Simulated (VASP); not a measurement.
# CoSi with r2SCAN: from relaxation to properties, part 2 of 7

Wanted: the relaxed cell of CoSi and its properties. The start is a cell from a database of measured crystal structures.

VASP 6.6.1; r2SCAN, spin-polarised from a ferromagnetic start; plane waves and PAW (Co, Si).

Still holding for the runs below: The k-mesh is coarse for a metal.

So far. Step 2 (Full relaxation (r2SCAN)): It ends with a largest force of 0.008 eV/Å and a pressure of -0.03 GPa. The volume lies -3.7 % from that of the database's start, which holds the thermal and zero-point expansion of its experiment.

The database entry behind the starting cell differs from later determinations by our own check (0.1 to 0.3 % short, probably kX units), so it need not match the best structure at ambient conditions.

## Step 3: Second relaxation

The basis stayed that of the start cell while the cell moved. A rerun from the cell reached resets it; the error of the finite cutoff stays.

INCAR

```
SYSTEM = CoSi
PREC = Accurate
ENCUT = 400
EDIFF = 1E-06
NELM = 100
ISMEAR = 0
SIGMA = 0.05
LREAL = .FALSE.
ALGO = Normal
METAGGA = R2SCAN
LASPH = .TRUE.
NBANDS = 43
ISPIN = 2
MAGMOM = 2 2 2 2 0 0 0 0
LMAXMIX = 4
LORBIT = 11
LWAVE = .FALSE.
LCHARG = .FALSE.
KPAR = 4
IBRION = 2
NSW = 60
ISIF = 3
EDIFFG = -0.01
```

POSCAR

```
CoSi
1.0
    4.3819223928      0.0000000000      0.0000000000
    0.0000000000      4.3819223928      0.0000000000
    0.0000000000      0.0000000000      4.3819223928
Co Si
4 4
Direct
    0.1457834734      0.1457834734      0.1457834734
    0.3542165266      0.8542165266      0.6457834734
    0.6457834734      0.3542165266      0.8542165266
    0.8542165266      0.6457834734      0.3542165266
    0.8436127165      0.8436127165      0.8436127165
    0.6563872835      0.1563872835      0.3436127165
    0.3436127165      0.6563872835      0.1563872835
    0.1563872835      0.3436127165      0.6563872835
```

KPOINTS

```
Automatic mesh
0
Gamma
5 5 5
0 0 0
```

Potentials, in the order of the species: Co and Si (PBE family, release 64).

Started as:

```bash
$ mpirun -np 4 vasp_std
```

What it wrote:

```text
[banner, memory and clock lines left out]
running    4 mpi-ranks, on    1 nodes
 distrk:  each k-point on    1 cores,    4 groups
 distr:  one band on    1 cores,    1 groups

 POSCAR found type information on POSCAR CoSi
 POSCAR found :  2 types and       8 ions
 [... a notice as in an earlier step ...]

 LDA part: xc-table for (None), standard interpolation
 POSCAR, INCAR and KPOINTS ok, starting setup
 FFT: planning ... GRIDC
 FFT: planning ... GRID_SOFT
 FFT: planning ... GRID
 WAVECAR not read
 entering main loop
       N       E                     dE             d eps       ncg     rms          rms(c)
DAV:   1     0.283821644959E+03    0.28382E+03   -0.18272E+04  1892   0.118E+03
DAV:   2    -0.752251398261E+02   -0.35905E+03   -0.33288E+03  1898   0.297E+02
DAV:   3    -0.102407498933E+03   -0.27182E+02   -0.25566E+02  2088   0.969E+01
DAV:   4    -0.103214646293E+03   -0.80715E+00   -0.80072E+00  2253   0.162E+01
DAV:   5    -0.103243386125E+03   -0.28740E-01   -0.28724E-01  2469   0.275E+00    0.337E+01
DAV:   6    -0.104237581638E+03   -0.99420E+00   -0.79658E+01  2181   0.130E+02    0.312E+01
DAV:   7    -0.914989629767E+02    0.12739E+02   -0.32989E+01  2178   0.861E+01    0.878E+00
DAV:   8    -0.920038239766E+02   -0.50486E+00   -0.28860E+00  2530   0.102E+01    0.487E+00
DAV:   9    -0.919589456594E+02    0.44878E-01   -0.28616E-01  2522   0.636E+00    0.208E+00
DAV:  10    -0.919598487054E+02   -0.90305E-03   -0.66532E-02  2543   0.233E+00    0.694E-01
DAV:  11    -0.919600571293E+02   -0.20842E-03   -0.58959E-03  2862   0.103E+00    0.306E-01
DAV:  12    -0.919607721365E+02   -0.71501E-03   -0.14056E-03  2674   0.452E-01    0.150E-01
DAV:  13    -0.919608079063E+02   -0.35770E-04   -0.26243E-04  2514   0.141E-01    0.624E-02
DAV:  14    -0.919608443508E+02   -0.36445E-04   -0.70806E-05  2220   0.945E-02    0.267E-02
DAV:  15    -0.919608539922E+02   -0.96414E-05   -0.75217E-06  2189   0.222E-02    0.848E-03
DAV:  16    -0.919608556035E+02   -0.16113E-05   -0.10143E-06  1126   0.886E-03    0.262E-03
DAV:  17    -0.919608557001E+02   -0.96547E-07   -0.31041E-07  1090   0.374E-03
   1 F= -.91960856E+02 E0= -.91960421E+02  d E =-.919609E+02  mag=    -0.0001
 curvature:   0.00 expect dE= 0.000E+00 dE for cont linesearch  0.000E+00
 trial: gam= 0.00000 g(F)=  0.138E-04 g(S)=  0.256E-04 ort = 0.000E+00 (trialstep = 0.100E+01)
 search vector abs. value=  0.393E-04
 reached required accuracy - stopping structural energy minimisation
```

It took 77 s on 4 MPI ranks of Intel Xeon Platinum 8375C at 2.90GHz (Ice Lake), shared host; peak memory 0.86 GiB.

From OUTCAR (step 3):

```text
  LATTYP: Found a simple cubic cell.
 ALAT       =     4.3819223928

 Found     11 irreducible k-points:

   ENCUT  =  400.0 eV  29.40 Ry    5.42 a.u.   7.15  7.15  7.15*2*pi/ulx,y,z

   NELECT =      52.0000    total number of electrons

 E-fermi :  12.5544

 spin component 1
 k-point     1 :       0.0000    0.0000    0.0000
  band No.  band energies     occupation
    ...
     23      11.6661      1.00000
     24      11.6661      1.00000
     25      12.5417      0.63982
     26      12.5417      0.63982
     27      12.5417      0.63982
     28      15.4083      0.00000
     29      15.4083      0.00000
     30      15.4083      0.00000
     31      15.6885      0.00000
     32      15.6885      0.00000
    ...

 k-point     2 :       0.2000    0.0000    0.0000
  band No.  band energies     occupation
    ...
     22      11.5933      1.00000
     23      11.6823      1.00000
     24      11.7928      1.00000
     25      12.2413      1.00000
     26      12.4210      0.99992
     27      13.1475      0.00000
     28      14.6007      0.00000
     29      14.6233      0.00000
     30      14.8643      0.00000
     31      15.2013      0.00000
    ...

 k-point     3 :       0.4000    0.0000    0.0000
  band No.  band energies     occupation
    ...
     22      11.4493      1.00000
     23      11.7614      1.00000
     24      11.8345      1.00000
     25      12.0497      1.00000
     26      12.1330      1.00000
     27      13.5169      0.00000
     28      13.8663      0.00000
     29      14.2637      0.00000
     30      14.3528      0.00000
     31      16.4682      0.00000
    ...

 k-point     4 :       0.2000    0.2000    0.0000
  band No.  band energies     occupation
    ...
     22      11.4242      1.00000
     23      11.6235      1.00000
     24      11.8120      1.00000
     25      12.1011      1.00000
     26      12.4362      0.99959
     27      13.2556      0.00000
     28      14.4909      0.00000
     29      14.6199      0.00000
     30      14.8641      0.00000
     31      15.2672      0.00000
    ...

  Total       -0.0375899     -0.0375899     -0.0375899      0.0000000     -0.0000000      0.0000000
  in kB       -0.7157935     -0.7157935     -0.7157935      0.0000000     -0.0000000      0.0000000
  external PRESSURE =      -0.7157935 kB  Pullay stress =       0.0000000 kB

  energy-cutoff  :      400.00
  volume of cell :       84.14
      direct lattice vectors                 reciprocal lattice vectors
     4.381922393  0.000000000  0.000000000     0.228210340  0.000000000  0.000000000
     0.000000000  4.381922393  0.000000000     0.000000000  0.228210340  0.000000000
     0.000000000  0.000000000  4.381922393     0.000000000  0.000000000  0.228210340

 POSITION                                       TOTAL-FORCE (eV/Angst)
 -----------------------------------------------------------------------------------
      0.63881      0.63881      0.63881         0.000248      0.000248      0.000248
      1.55215      3.74311      2.82977        -0.000248     -0.000248      0.000248
      2.82977      1.55215      3.74311         0.000248     -0.000248     -0.000248
      3.74311      2.82977      1.55215        -0.000248      0.000248     -0.000248
      3.69665      3.69665      3.69665         0.004872      0.004872      0.004872
      2.87624      0.68528      1.50568        -0.004872     -0.004872      0.004872
      1.50568      2.87624      0.68528         0.004872     -0.004872     -0.004872
      0.68528      1.50568      2.87624        -0.004872      0.004872     -0.004872
 -----------------------------------------------------------------------------------
    total drift:                                0.000000      0.000000      0.000000

  FREE ENERGIE OF THE ION-ELECTRON SYSTEM (eV)
  ---------------------------------------------------
  free  energy   TOTEN  =       -91.9608557001 eV

  energy  without entropy=      -91.9599865169  energy(sigma->0) =      -91.96042111

 total charge
# of ion       s       p       d       tot
------------------------------------------
    1        0.470   0.686   7.595   8.750
    2        0.470   0.686   7.595   8.750
    3        0.470   0.686   7.595   8.750
    4        0.470   0.686   7.595   8.750
    5        0.711   0.913   0.000   1.624
    6        0.711   0.913   0.000   1.624
    7        0.711   0.913   0.000   1.624
    8        0.711   0.913   0.000   1.624
--------------------------------------------------
tot          4.723   6.397  30.378  41.498

 magnetization (x)
# of ion       s       p       d       tot
------------------------------------------
    1        0.000   0.000  -0.000   0.000
    2        0.000   0.000  -0.000   0.000
    3        0.000   0.000  -0.000   0.000
    4        0.000   0.000  -0.000   0.000
    5        0.000   0.000   0.000   0.000
    6        0.000   0.000   0.000   0.000
    7        0.000   0.000   0.000   0.000
    8        0.000   0.000   0.000   0.000
--------------------------------------------------
tot          0.000   0.000  -0.000   0.000

[... 6 parts as in an earlier step ...]

[... 10 further parts left out ...]
```

CONTCAR:

```
CoSi
   1.00000000000000
     4.3819223928000000    0.0000000000000000    0.0000000000000000
     0.0000000000000000    4.3819223928000000    0.0000000000000000
     0.0000000000000000    0.0000000000000000    4.3819223928000000
  Co              Si
     4     4
Direct
     0.1457834734000016    0.1457834734000016    0.1457834734000016
     0.3542165265999984    0.8542165265999984    0.6457834734000016
     0.6457834734000016    0.3542165265999984    0.8542165265999984
     0.8542165265999984    0.6457834734000016    0.3542165265999984
     0.8436127164999974    0.8436127164999974    0.8436127164999974
     0.6563872835000026    0.1563872835000026    0.3436127164999974
     0.3436127164999974    0.6563872835000026    0.1563872835000026
     0.1563872835000026    0.3436127164999974    0.6563872835000026
```

Little changed from the start: no atom moved by 0.005 Å and no cell edge by 0.1 %.

Numbers from this step:

```
free energy (TOTEN)             : -91.9609 eV
energy at zero smearing         : -91.9604 eV
pressure                        : -0.07158 GPa
SCF cycles over all ionic steps : 17
```

It ends with a largest force of 0.008 eV/Å and a pressure of -0.07 GPa. The volume moved by under 0.01 %: the run met its threshold at the first step.

(Part 2 of 7 ends here.)

[Lines on the potential files, build, host, timing and source positions are cut from VASP's logs without a mark.]

[Logs are printed without paths, hosts, clocks, repeated set-up lines and the standing remarks that a program may print on its own settings, such as how far it seeks lower states.]

[Hosts, paths, dates, database ids (printed as entryN), source tags and the programs' standing remarks are cut or masked in the printed files.]

[A measured line is paired with the nearest computed mode of its activity, which favours agreement.]

[In band tables of VASP the shares of atoms and orbitals are scaled to a sum of 1 inside the atoms' spheres.]
